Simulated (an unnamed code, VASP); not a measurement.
# SnS in two plane-wave programs, part 2 of 2

One calculation is typed for both programs; each brings its own data sets. How far apart do they land? The cell is taken from a series of runs on this material, whose earlier steps may have relaxed, scaled, displaced or heated it; both programs get it as it stands.

VASP 6.6.1 and the unnamed code.

So far: Set-up; VASP: zone-centre phonons, LDA.

## 2. VASP: zone-centre phonons, LDA (continued)

Level of this step: LDA; plane waves and PAW (Sn_d, S) (VASP).

Numbers of over 12 decimals in the logs are rounded to 6 here.

Parts of OUTCAR (step 2):

```text
ion  position               nearest neighbor table
   1  0.131  0.253  0.753-   4 2.54   3 2.76   3 2.85   3 2.85   3 2.96
   2  0.869  0.753  0.253-   3 2.54   4 2.76   4 2.85   4 2.85   4 2.96
   3  0.101  0.771  0.271-   2 2.54   1 2.76   1 2.85   1 2.85   1 2.96
   4  0.899  0.271  0.771-   1 2.54   2 2.76   2 2.85   2 2.85   2 2.96

  LATTYP: Found a base centered orthorhombic cell.
 ALAT       =     5.6668744864
 B/A-ratio  =     1.0025799719
 C/A-ratio  =     1.9335046461

 Subroutine GETGRP returns: Found  4 space group operations
 (whereof  2 operations were pure point group operations)

The static configuration has the point symmetry C_2 .
 The point group associated with its full space group is C_2v.

 Found     63 irreducible k-points:

   k-points           NKPTS =     63   k-points in BZ     NKDIM =     63   number of bands    NBANDS=     26

   dimension x,y,z NGX =    80 NGY =   30 NGZ =   30
   dimension x,y,z NGXF=   160 NGYF=   60 NGZF=   60

   ENCUT  =  500.0 eV  36.75 Ry    6.06 a.u.  19.98  7.32  7.32*2*pi/ulx,y,z

   NELECT =      40.0000    total number of electrons

 k-points in reciprocal lattice and weights: Automatic mesh
   0.00000000  0.00000000  0.00000000       0.004
   0.25000000  0.00000000  0.00000000       0.008
   0.50000000  0.00000000  0.00000000       0.004
   0.00000000  0.12500000  0.00000000       0.016
   0.25000000  0.12500000  0.00000000       0.031
   0.50000000  0.12500000  0.00000000       0.016
   0.00000000  0.25000000  0.00000000       0.016
   0.25000000  0.25000000  0.00000000       0.031
   0.50000000  0.25000000  0.00000000       0.016
[...]
0.25000000  0.50000000  0.50000000       0.008
   0.50000000  0.50000000  0.50000000       0.004

 average (electrostatic) potential at core
       1-105.1832       2-105.1832       3 -90.4751       4 -90.4751

  Total       -0.0182592      0.0385121      0.0354133      0.0000000      0.0000000      0.0000000
  in kB       -0.1658545      0.3498185      0.3216713      0.0000000      0.0000000      0.0000000
  external PRESSURE =       0.1685451 kB  Pullay stress =       0.0000000 kB

  energy-cutoff  :      500.00
  volume of cell :      176.39
      direct lattice vectors                 reciprocal lattice vectors
    10.956928149  0.000000000  0.000000000     0.091266456  0.000000000  0.000000000
     0.000000000  2.833437243  2.840747432     0.000000000  0.176464117  0.176010016
     0.000000000 -2.833437243  2.840747432     0.000000000 -0.176464117  0.176010016

 POSITION                                       TOTAL-FORCE (eV/Angst)
 -----------------------------------------------------------------------------------
      1.43332     -1.41672      2.85861         0.007598      0.000000      0.001900
      9.52360      1.41672      2.85861        -0.007598      0.000000      0.001900
      1.10411      1.41672      2.95924         0.001508      0.000000     -0.001900
      9.85282     -1.41672      2.95924        -0.001508      0.000000     -0.001900
 -----------------------------------------------------------------------------------
    total drift:                                0.000000      0.000002     -0.001253

 Eigenvectors and eigenvalues of the dynamical matrix
 ----------------------------------------------------

   1 f  =    8.937207 THz    56.154131 2PiTHz  298.113153 cm-1    36.961304 meV
             X         Y         Z           dx          dy          dz
      1.433325 -1.416719  2.858610     0.325278   -0.000000    0.001905
      9.523603  1.416719  2.858610     0.325278    0.000000   -0.001905
      1.104112  1.416719  2.959241    -0.627398    0.000000   -0.023701
      9.852816 -1.416719  2.959241    -0.627398   -0.000000    0.023701

   2 f  =    7.412282 THz    46.572740 2PiTHz  247.247105 cm-1    30.654720 meV
             X         Y         Z           dx          dy          dz
      1.433325 -1.416719  2.858610    -0.329939    0.000000    0.002491
      9.523603  1.416719  2.858610     0.329939   -0.000000    0.002491
      1.104112  1.416719  2.959241    -0.625389   -0.000000   -0.004777
      9.852816 -1.416719  2.959241     0.625389    0.000000   -0.004777

   3 f  =    5.636431 THz    35.414743 2PiTHz  188.011117 cm-1    23.310397 meV
             X         Y         Z           dx          dy          dz
      1.433325 -1.416719  2.858610    -0.011103    0.000000    0.088848
      9.523603  1.416719  2.858610    -0.011103   -0.000000   -0.088848
      1.104112  1.416719  2.959241     0.020999   -0.000000   -0.701100
      9.852816 -1.416719  2.959241     0.020999    0.000000    0.701100

   4 f  =    5.460490 THz    34.309271 2PiTHz  182.142341 cm-1    22.582762 meV
             X         Y         Z           dx          dy          dz
      1.433325 -1.416719  2.858610    -0.000000   -0.066469    0.000000
      9.523603  1.416719  2.858610    -0.000000    0.066469   -0.000000
      1.104112  1.416719  2.959241     0.000000    0.703976   -0.000000
      9.852816 -1.416719  2.959241     0.000000   -0.703976    0.000000

   5 f  =    2.145406 THz    13.479982 2PiTHz   71.563034 cm-1     8.872681 meV
             X         Y         Z           dx          dy          dz
      1.433325 -1.416719  2.858610    -0.451684    0.000000   -0.223543
      9.523603  1.416719  2.858610     0.451684   -0.000000   -0.223543
      1.104112  1.416719  2.959241     0.234066   -0.000000    0.437291
      9.852816 -1.416719  2.959241    -0.234066   -0.000000    0.437291

   6 f  =    1.500483 THz     9.427816 2PiTHz   50.050741 cm-1     6.205498 meV
             X         Y         Z           dx          dy          dz
      1.433325 -1.416719  2.858610    -0.432552   -0.000000    0.238078
      9.523603  1.416719  2.858610     0.432552    0.000000    0.238078
      1.104112  1.416719  2.959241     0.232586    0.000000   -0.449579
      9.852816 -1.416719  2.959241    -0.232586    0.000000   -0.449579

   7 f  =    1.376185 THz     8.646827 2PiTHz   45.904598 cm-1     5.691442 meV
             X         Y         Z           dx          dy          dz
      1.433325 -1.416719  2.858610    -0.006274    0.000000    0.701459
      9.523603  1.416719  2.858610    -0.006274   -0.000000   -0.701459
      1.104112  1.416719  2.959241    -0.004480   -0.000000    0.088859
      9.852816 -1.416719  2.959241    -0.004480   -0.000000   -0.088859

   8 f  =    1.193165 THz     7.496877 2PiTHz   39.799699 cm-1     4.934532 meV
             X         Y         Z           dx          dy          dz
      1.433325 -1.416719  2.858610    -0.000000    0.703976   -0.000000
      9.523603  1.416719  2.858610     0.000000   -0.703976    0.000000
      1.104112  1.416719  2.959241     0.000000    0.066469   -0.000000
      9.852816 -1.416719  2.959241    -0.000000   -0.066469   -0.000000

   9 f  =    0.024454 THz     0.153646 2PiTHz    0.815682 cm-1     0.101132 meV
             X         Y         Z           dx          dy          dz
      1.433325 -1.416719  2.858610     0.000000    0.648501    0.000000
      9.523603  1.416719  2.858610     0.000000    0.648501    0.000000
      1.104112  1.416719  2.959241     0.000000    0.281863    0.000000
      9.852816 -1.416719  2.959241     0.000000    0.281863    0.000000

  10 f/i=    0.013042 THz     0.081948 2PiTHz    0.435051 cm-1     0.053939 meV
             X         Y         Z           dx          dy          dz
      1.433325 -1.416719  2.858610    -0.004516    0.000000   -0.627169
      9.523603  1.416719  2.858610     0.004516    0.000000   -0.627169
      1.104112  1.416719  2.959241     0.002379    0.000000   -0.326547
      9.852816 -1.416719  2.959241    -0.002379    0.000000   -0.326547

  11 f/i=    0.017409 THz     0.109386 2PiTHz    0.580713 cm-1     0.071999 meV
             X         Y         Z           dx          dy          dz
      1.433325 -1.416719  2.858610     0.627719   -0.000000    0.007596
      9.523603  1.416719  2.858610     0.627719   -0.000000   -0.007596
      1.104112  1.416719  2.959241     0.325439   -0.000000    0.000769
      9.852816 -1.416719  2.959241     0.325439   -0.000000   -0.000769

  12 f/i=    0.352291 THz     2.213508 2PiTHz   11.751156 cm-1     1.456957 meV
             X         Y         Z           dx          dy          dz
      1.433325 -1.416719  2.858610     0.000000   -0.281863   -0.000000
      9.523603  1.416719  2.858610     0.000000   -0.281863   -0.000000
      1.104112  1.416719  2.959241     0.000000    0.648501   -0.000000
      9.852816 -1.416719  2.959241     0.000000    0.648501   -0.000000

 ELASTIC MODULI CONTR FROM IONIC RELAXATION (kBar)
 Direction    XX          YY          ZZ          XY          YZ          ZX
 --------------------------------------------------------------------------------
 XX        -709.8868   -118.9686   -116.0937     -0.0000     -0.0000     -0.0000
 YY        -118.9686   -245.3570   -187.6265     -0.0000     -0.0000     -0.0000
 ZZ        -116.0937   -187.6265   -380.5496      0.0000     -0.0000      0.0000
 XY          -0.0000     -0.0000      0.0000    -86.8565     -0.0000      0.0000
 YZ          -0.0000     -0.0000     -0.0000     -0.0000     -0.0000      0.0000
 ZX           0.0000     -0.0000      0.0000      0.0000      0.0000    -83.0745
 --------------------------------------------------------------------------------
```

## 3. The unnamed code: zone-centre phonons, LDA

The unnamed code runs on its default PAW (the set named soft_2) files.

The same cell, functional (in two slightly different forms), mesh and smearing now go to the unnamed code, which takes its cutoff from its data sets.

Input file input.yaml:

```yaml
crystal:
  lattice:
    - [10.9569281486, 0.0, 0.0]
    - [0.0, 2.8334372432, 2.8407474316]
    - [0.0, -2.8334372432, 2.8407474316]
  atoms:
    - { symbol: Sn, position: [0.1308144865, 0.2531439392, 0.7531439392] }
    - { symbol: Sn, position: [0.8691855135, 0.7531439392, 0.2531439392] }
    - { symbol: S, position: [0.1007684112, 0.7708560608, 0.2708560608] }
    - { symbol: S, position: [0.8992315888, 0.2708560608, 0.7708560608] }
kpoints:
  mp_grid: { grid: [4, 8, 8] }
hamiltonian:
  xc: lda
scf:
  occupations: { method: fermi_dirac, width: 0.05 }
  n_extra_bands: 10
output:
  eigenvalues: true
phonons:
  method: fd
  supercell: [1, 1, 1]
```

Command:

```sh
> dft run input.yaml --threads 4 --pin off --max-ram 8192MiB --backend cpu --events-out ev --progress --plain --runs-dir out
```

Output:

```text
scf.n_extra_bands = 10 over 20 filled bands (N_el = 40.0): the run solves 30 bands
Engine: dft, aarch64-unknown-linux-gnu
Pseudopotentials: kind: paw
Pseudopotential: Sn, paw, valence charge 14, recommended cutoff 420 eV (normal), Sn.paw
Pseudopotential: S, paw, valence charge 6, recommended cutoff 420 eV (normal), S.paw
Functional definition: SPW92
  exchange = slater_x
  correlation = pw_c
Crystal: 4 atoms, lattice volume = 176.386 Å³
Basis set: ecut = 420 eV, 3465 PW (Γ)
Bands: 30, of which v1, the nominal top of the filled ones, is band 20 counted from 1 (19 counted from 0)
Symmetry: 4 space group operations
k-points: 63 of 256 (time reversal used)
Non-local potential: Sn, projectors of the file, l = 0: 2, l = 1: 2, l = 2: 2, l = 3: 2
Non-local potential: S, projectors of the file, l = 0: 2, l = 1: 2, l = 2: 2
PAW form: soft (Blöchl's): semilocal exchange-correlation on the pseudo side does not see the compensation charge
PAW frozen core: Sn, regenerated for the run's functional, and the local potential with it (the file was generated under x = pbe(κ = 0.804, μ = 0.219515), c = pbe(β = 0.066725))
PAW frozen core: S, regenerated for the run's functional, and the local potential with it (the file was generated under x = pbe(κ = 0.804, μ = 0.219515), c = pbe(β = 0.066725))
PAW one-centre angular grid: Sn, 590 points (default); XC on 64 Gauss nodes
PAW one-centre angular grid: S, 110 points (default); XC on 64 Gauss nodes
Initial density: superposition of atomic densities (neutral atoms: chi_scale 0, normalization atom), corrected by the library's trained network
Initial wavefunctions: pseudopotential atomic-orbital guess
Functional: x = slater, c = lda
SCF iter   1: F=—  HF=-13499.555717 eV  |F-HF|=—  |Δ(HF+E_count)|=         —  Δρ=5.15e-3  dr2=5.28e-2  ethr=1.77e-3  ⟨swp⟩=7.5  Hψ=10209  notcnv=0  defer=63
preconditioner: auto → Resta (q_TF=auto, 2.131 Å⁻¹)  ε∞=2.0  [insulator: Δε(μ)=1.113 eV  Ē_g=17.849 eV  σ=0.050 eV  W_gap=1.00  n_scr=26 (ndim 8)  ℏωp=17.7 eV  f_vac=0.416  D(μ)=0.00/eV (n_scr^D=0)  ε∞_Penn≈2.0]
SCF iter   2: F=—  HF=-13499.539787 eV  |F-HF|=—  |Δ(HF+E_count)|=   1.59e-2  Δρ=2.30e-3  dr2=8.89e-3  ethr=1.32e-4  ⟨swp⟩=2.7  Hψ=3273  notcnv=0  defer=190
SCF iter   3: F=—  HF=-13499.537455 eV  |F-HF|=—  |Δ(HF+E_count)|=   2.33e-3  Δρ=7.90e-4  dr2=1.61e-3  ethr=2.22e-5  ⟨swp⟩=3.0  Hψ=2925  notcnv=0  defer=190
SCF iter   4: F=—  HF=-13499.537320 eV  |F-HF|=—  |Δ(HF+E_count)|=   1.36e-4  Δρ=1.63e-4  dr2=1.41e-4  ethr=4.02e-6  ⟨swp⟩=2.4  Hψ=2339  notcnv=0  defer=190
SCF iter   5: F=—  HF=-13499.537465 eV  |F-HF|=—  |Δ(HF+E_count)|=   1.45e-4  Δρ=6.58e-5  dr2=2.89e-5  ethr=3.52e-7  ⟨swp⟩=2.7  Hψ=2702  notcnv=0  defer=190
SCF iter   6: F=—  HF=-13499.537509 eV  |F-HF|=—  |Δ(HF+E_count)|=   4.46e-5  Δρ=2.50e-5  dr2=4.39e-6  ethr=7.23e-8  ⟨swp⟩=3.0  Hψ=2976  notcnv=0  defer=190
SCF iter   7: F=—  HF=-13499.537524 eV  |F-HF|=—  |Δ(HF+E_count)|=   1.52e-5  Δρ=5.69e-6  dr2=1.75e-7  ethr=1.10e-8  ⟨swp⟩=2.0  Hψ=2090  notcnv=0  defer=190
SCF iter   8: F=—  HF=-13499.537526 eV  |F-HF|=—  |Δ(HF+E_count)|=   1.95e-6  Δρ=2.22e-6  dr2=1.38e-8  ethr=4.36e-10  ⟨swp⟩=3.0  Hψ=3300  notcnv=0  defer=193
SCF iter   9: F=—  HF=-13499.537526 eV  |F-HF|=—  |Δ(HF+E_count)|=   9.41e-8  Δρ=8.94e-7  dr2=2.16e-9  ethr=3.45e-11  ⟨swp⟩=2.2  Hψ=2965  notcnv=0  defer=195
SCF iter  10: F=-13499.537526 eV  HF=-13499.537526 eV  |F-HF|=6.93e-10  |Δ(HF+E_count)|=   6.89e-9  Δρ=1.49e-7  dr2=5.28e-11  ethr=1.00e-12  ⟨swp⟩=10.8  Hψ=10671  notcnv=0
SCF 1 converged in 10 iterations: F = -13499.537526 eV  dr2 = 5.28e-11
  greatest PAW one-centre occupation: 0.993 electrons in one spin orbital (limit 2), on the Sn atom at site 1 (counted from 0), in its partial waves of l = 2
Symmetry: 2 space group operations
k-points: 78 of 256 (time reversal used)
Initial density: handed on by an earlier stage of this run
Initial wavefunctions: those handed on with the density
[...]
preconditioner: auto → Resta (q_TF=auto, 2.131 Å⁻¹)  ε∞=2.0  [insulator: Δε(μ)=1.141 eV  Ē_g=17.883 eV  σ=0.050 eV  W_gap=1.00  n_scr=26 (ndim 8)  ℏωp=17.7 eV  f_vac=0.419  D(μ)=0.00/eV (n_scr^D=0)  ε∞_Penn≈2.0  vacuum switching on, ρ_ref=2.3e-2 e/Å³]
[...]
preconditioner: auto → Resta (q_TF=auto, 2.131 Å⁻¹)  ε∞=2.0  [insulator: Δε(μ)=1.144 eV  Ē_g=17.884 eV  σ=0.050 eV  W_gap=1.00  n_scr=26 (ndim 8)  ℏωp=17.7 eV  f_vac=0.419  D(μ)=0.00/eV (n_scr^D=0)  ε∞_Penn≈2.0  vacuum switching on, ρ_ref=2.3e-2 e/Å³]
[...]
SCF 5 converged in 5 iterations: F = -13499.537519 eV  dr2 = 3.92e-13
[...]
preconditioner: auto → Resta (q_TF=auto, 2.131 Å⁻¹)  ε∞=2.0  [insulator: Δε(μ)=1.142 eV  Ē_g=17.882 eV  σ=0.050 eV  W_gap=1.00  n_scr=26 (ndim 8)  ℏωp=17.7 eV  f_vac=0.419  D(μ)=0.00/eV (n_scr^D=0)  ε∞_Penn≈2.0  vacuum switching on, ρ_ref=2.3e-2 e/Å³]
[...]
SCF 6 converged in 8 iterations: F = -13499.537502 eV  dr2 = 1.07e-12
[...]
preconditioner: auto → Resta (q_TF=auto, 2.131 Å⁻¹)  ε∞=2.0  [insulator: Δε(μ)=1.148 eV  Ē_g=17.885 eV  σ=0.050 eV  W_gap=1.00  n_scr=26 (ndim 8)  ℏωp=17.7 eV  f_vac=0.419  D(μ)=0.00/eV (n_scr^D=0)  ε∞_Penn≈2.0  vacuum switching on, ρ_ref=2.3e-2 e/Å³]
[...]
SCF 7 converged in 4 iterations: F = -13499.537503 eV  dr2 = 4.62e-13
[...]
SCF iter   4: F=—  HF=-13499.537524 eV  |F-HF|=—  |Δ(HF+E_count)|=   2.10e-9  Δρ=1.41e-6  dr2=1.58e-8  ethr=8.35e-11  ⟨swp⟩=3.0  Hψ=6130  notcnv=0  defer=287
SCF iter   5: F=—  HF=-13499.537524 eV  |F-HF|=—  |Δ(HF+E_count)|=   2.40e-9  Δρ=5.11e-7  dr2=1.45e-9  ethr=3.94e-11  ⟨swp⟩=2.0  Hψ=4105  notcnv=0  defer=287
SCF iter   6: F=—  HF=-13499.537524 eV  |F-HF|=—  |Δ(HF+E_count)|=  2.06e-10  Δρ=1.90e-7  dr2=6.88e-11  ethr=3.63e-12  ⟨swp⟩=2.1  Hψ=4153  notcnv=0  defer=287
SCF iter   7: F=-13499.537524 eV  HF=-13499.537524 eV  |F-HF|=0.00e0  |Δ(HF+E_count)|=  1.82e-12  Δρ=5.85e-8  dr2=3.96e-12  ethr=1.00e-12  ⟨swp⟩=5.7  Hψ=17233  notcnv=0
SCF 8 converged in 7 iterations: F = -13499.537524 eV  dr2 = 3.96e-12
iter 1 solved again at ethr=4.80e-12 eV; its pass at ethr=3.10e-3 eV (dr2=1.92e-9 eV) is discarded
SCF iter   1: F=—  HF=-13499.537526 eV  |F-HF|=—  |Δ(HF+E_count)|=         —  Δρ=4.48e-7  dr2=4.45e-10  ethr=4.80e-12  ⟨swp⟩=3.2  Hψ=17217  notcnv=0  defer=223
SCF iter   2: F=—  HF=-13499.537526 eV  |F-HF|=—  |Δ(HF+E_count)|=   2.04e-9  Δρ=2.16e-7  dr2=9.09e-11  ethr=1.11e-12  ⟨swp⟩=2.9  Hψ=5919  notcnv=0  defer=223
SCF iter   3: F=—  HF=-13499.537526 eV  |F-HF|=—  |Δ(HF+E_count)|=  7.51e-10  Δρ=6.80e-8  dr2=3.96e-11  ethr=1.00e-12  ⟨swp⟩=2.0  Hψ=4134  notcnv=0  defer=223
SCF iter   4: F=—  HF=-13499.537526 eV  |F-HF|=—  |Δ(HF+E_count)|=  3.46e-11  Δρ=2.86e-8  dr2=7.01e-12  ethr=1.00e-12  ⟨swp⟩=1.2  Hψ=3519  notcnv=0  defer=223
SCF iter   5: F=-13499.537526 eV  HF=-13499.537526 eV  |F-HF|=9.09e-12  |Δ(HF+E_count)|=  1.82e-12  Δρ=9.73e-9  dr2=2.37e-13  ethr=1.00e-12  ⟨swp⟩=5.7  Hψ=13090  notcnv=0
SCF 9 converged in 5 iterations: F = -13499.537526 eV  dr2 = 2.37e-13
SCF converged after 10 iterations
Free energy (F): -13499.537526 eV
Harris-Foulkes:  -13499.537526 eV  (|F-HF|=6.93e-10)
Internal energy: -13499.537526 eV  (E = F + TS)
E sigma→0 (E₀):  -13499.537526 eV
Entropy (-TS):   -0.000001 eV (-0.000 meV/atom)
Fermi energy:    2.875979 eV
--- Per-component energies (eV) ---
  E_band       = -435.212657
  E_kinetic    = 588.163628
  E_local      = -6991.003415  (includes V_loc(G=0)·N_el)
  E_nonlocal   = 2.494068
  E_hartree    = 3525.073165
  E_xc         = -951.906178
  E_vxc        = -373.808428  (∫ρ·V_xc dr)
  E_paw        = -9121.268083  (= ΣΔE_a)
  E_vpaw       = -711.204808  (= ΣTr[D̂ρ^β])
  E_aug_tail   = 0.000002  (compensation charges beyond the density's cutoff)
  E_ewald      = -552.246904
  E_core_change = 1.156192  (= ΣΔE_core)
  E_smearing   = -0.000001  (= −TS)
  E_closure    = 0.000000  (closes the sum)
  Σ components = -13499.537526   (vs F -13499.537526, Δ=0.00e0)
--- Forces (eV/Å), atoms counted from 1 ---
  atom   1  Sn    -0.00016017     0.00000000    -0.00063276
  atom   2  Sn     0.00016017     0.00000000    -0.00063276
  atom   3  S     -0.00067824    -0.00000000     0.00063724
  atom   4  S      0.00067824    -0.00000000     0.00063724
  max |Σ_I F_I| component: 8.97e-6 eV/Å
--- Band table (eV; the first three rows and the last of 63) ---
  k-point 0: bands = [... 16 lower, -1.2711, 0.2140, 0.2144, 2.1397, 3.5298, 5.6376, 5.8319, 6.9674, ... 6 higher]
  k-point 1: bands = [... 16 lower, -1.0360, 0.2971, 0.7416, 2.0128, 3.6801, 5.6329, 6.1077, 6.1537, ... 6 higher]
  k-point 2: bands = [... 16 lower, -0.5437, 0.4909, 1.6209, 1.6612, 4.1154, 4.5375, 5.3396, 6.0656, ... 6 higher]
  k-point 62: bands = [... 16 lower, -1.4798, -1.4600, 0.3591, 0.3939, 5.9879, 6.1279, 6.5985, 6.7405, ... 6 higher]
--- Phonons: 8 displaced members + reference (amplitude 0.0025 Å, Σ member SCF iterations 48) ---
  symmetry images taken by strict's conditions (phonons.symmetry_images: auto; settled by no image being taken that strict refuses)
  ASR residual: 9.306e-3 → 0.000e0 eV/Å²; symmetrization residual: 9.987e-5 eV/Å²
  largest component of a force at the reference: 6.8e-4 eV/Å
  ASR residual per site (eV/Å²): 5.38e-4 5.38e-4 9.31e-3 9.31e-3
  Γ frequencies (cm⁻¹): -22.08 0.00 0.00 0.00 38.48 45.29 49.81 72.11 180.05 186.12 247.87 295.65
  density of states and harmonic sums: on the 1×15×15 q-mesh, interpolated from the force constants of a 1×1×1 supercell (no non-analytic term)
  largest difference from the sums on the solved wave vectors: F 8.34e-1 eV, S 1.10e-3 and C_V 2.67e-4 eV/K
  zero-point energy: 0.076687 eV/cell   skipped modes (ω ≤ 0): 62, of them read as no rigid motion or as one in doubt: 59 (8.933e-1 modes/cell left out, lowest -54.85 cm⁻¹)   left out of the sums: 7.56e-2 of the cell's modes: C_V's classical limit lies that fraction below 3 k_B per atom; for a crystal, a wire or a layer, F and S can be off by more, and a phonons.interpolated_qmesh denser along its periods is the remedy for the sampling
```

Wall time 92 s (4 threads of Arm Neoverse V1, shared host); peak memory 0.9 GiB.

## 4. Side by side

Known differences besides the potentials themselves: the two LDA forms differ slightly; the cutoff is 420 eV in the unnamed code and 500 eV in VASP; VASP's log shows a relativistic correction to its local exchange, the unnamed code's none. Total energies have different zeros and are not compared.

Both answers:

```
                                              quantity  unnamed  VASP  difference
optical mode 1 (imaginary, printed as negative) (cm⁻¹)   -22.1  -11.8       -10.3
                                 optical mode 2 (cm⁻¹)    38.5   39.8        -1.3
                                 optical mode 3 (cm⁻¹)    45.3   45.9        -0.6
                                 optical mode 4 (cm⁻¹)    49.8   50.1        -0.2
                                 optical mode 5 (cm⁻¹)    72.1   71.6     +0.76 %
                                 optical mode 6 (cm⁻¹)   180.1  182.1     -1.15 %
                                 optical mode 7 (cm⁻¹)   186.1  188.0     -1.01 %
                                 optical mode 8 (cm⁻¹)   247.9  247.2     +0.25 %
                                 optical mode 9 (cm⁻¹)   295.6  298.1     -0.83 %
```

Modes are paired by rising frequency, not by their patterns, so a pair may set unlike modes beside each other; they are those without the splitting of longitudinal modes.

## 5. Summary of results

| Quantity | Value |
| --- | --- |
| r.m.s. difference of the optical zone-centre modes, each program's sorted by frequency (zone-centre phonons, LDA) | 3.7 cm⁻¹ |
| difference in optical mode 6 (zone-centre phonons, LDA) | -1.1 % |

What this shows: The r.m.s. difference of the optical zone-centre modes, each program's sorted by frequency is 3.7 cm⁻¹ (zone-centre phonons, LDA). Among the rows given in per cent, the largest difference of the zone-centre phonons, LDA pair is in optical mode 6, -1.1 %. What causes the difference of the zone-centre phonons, LDA pair stays open here. Such differences can come from data sets, numerical settings and the points named under the comparisons, not from the functional's error against experiment.

[Lines on the potential files, build, host, timing and source positions are cut from VASP's logs without a mark.]

[Logs are printed without paths, hosts, clocks, repeated set-up lines and the standing remarks that a program may print on its own settings, such as how far it seeks lower states.]

[Hosts, paths, dates, database ids (printed as entryN), source tags and the programs' standing remarks are cut or masked in the printed files.]

[VASP runs that did not converge can be left out without a line of their own.]
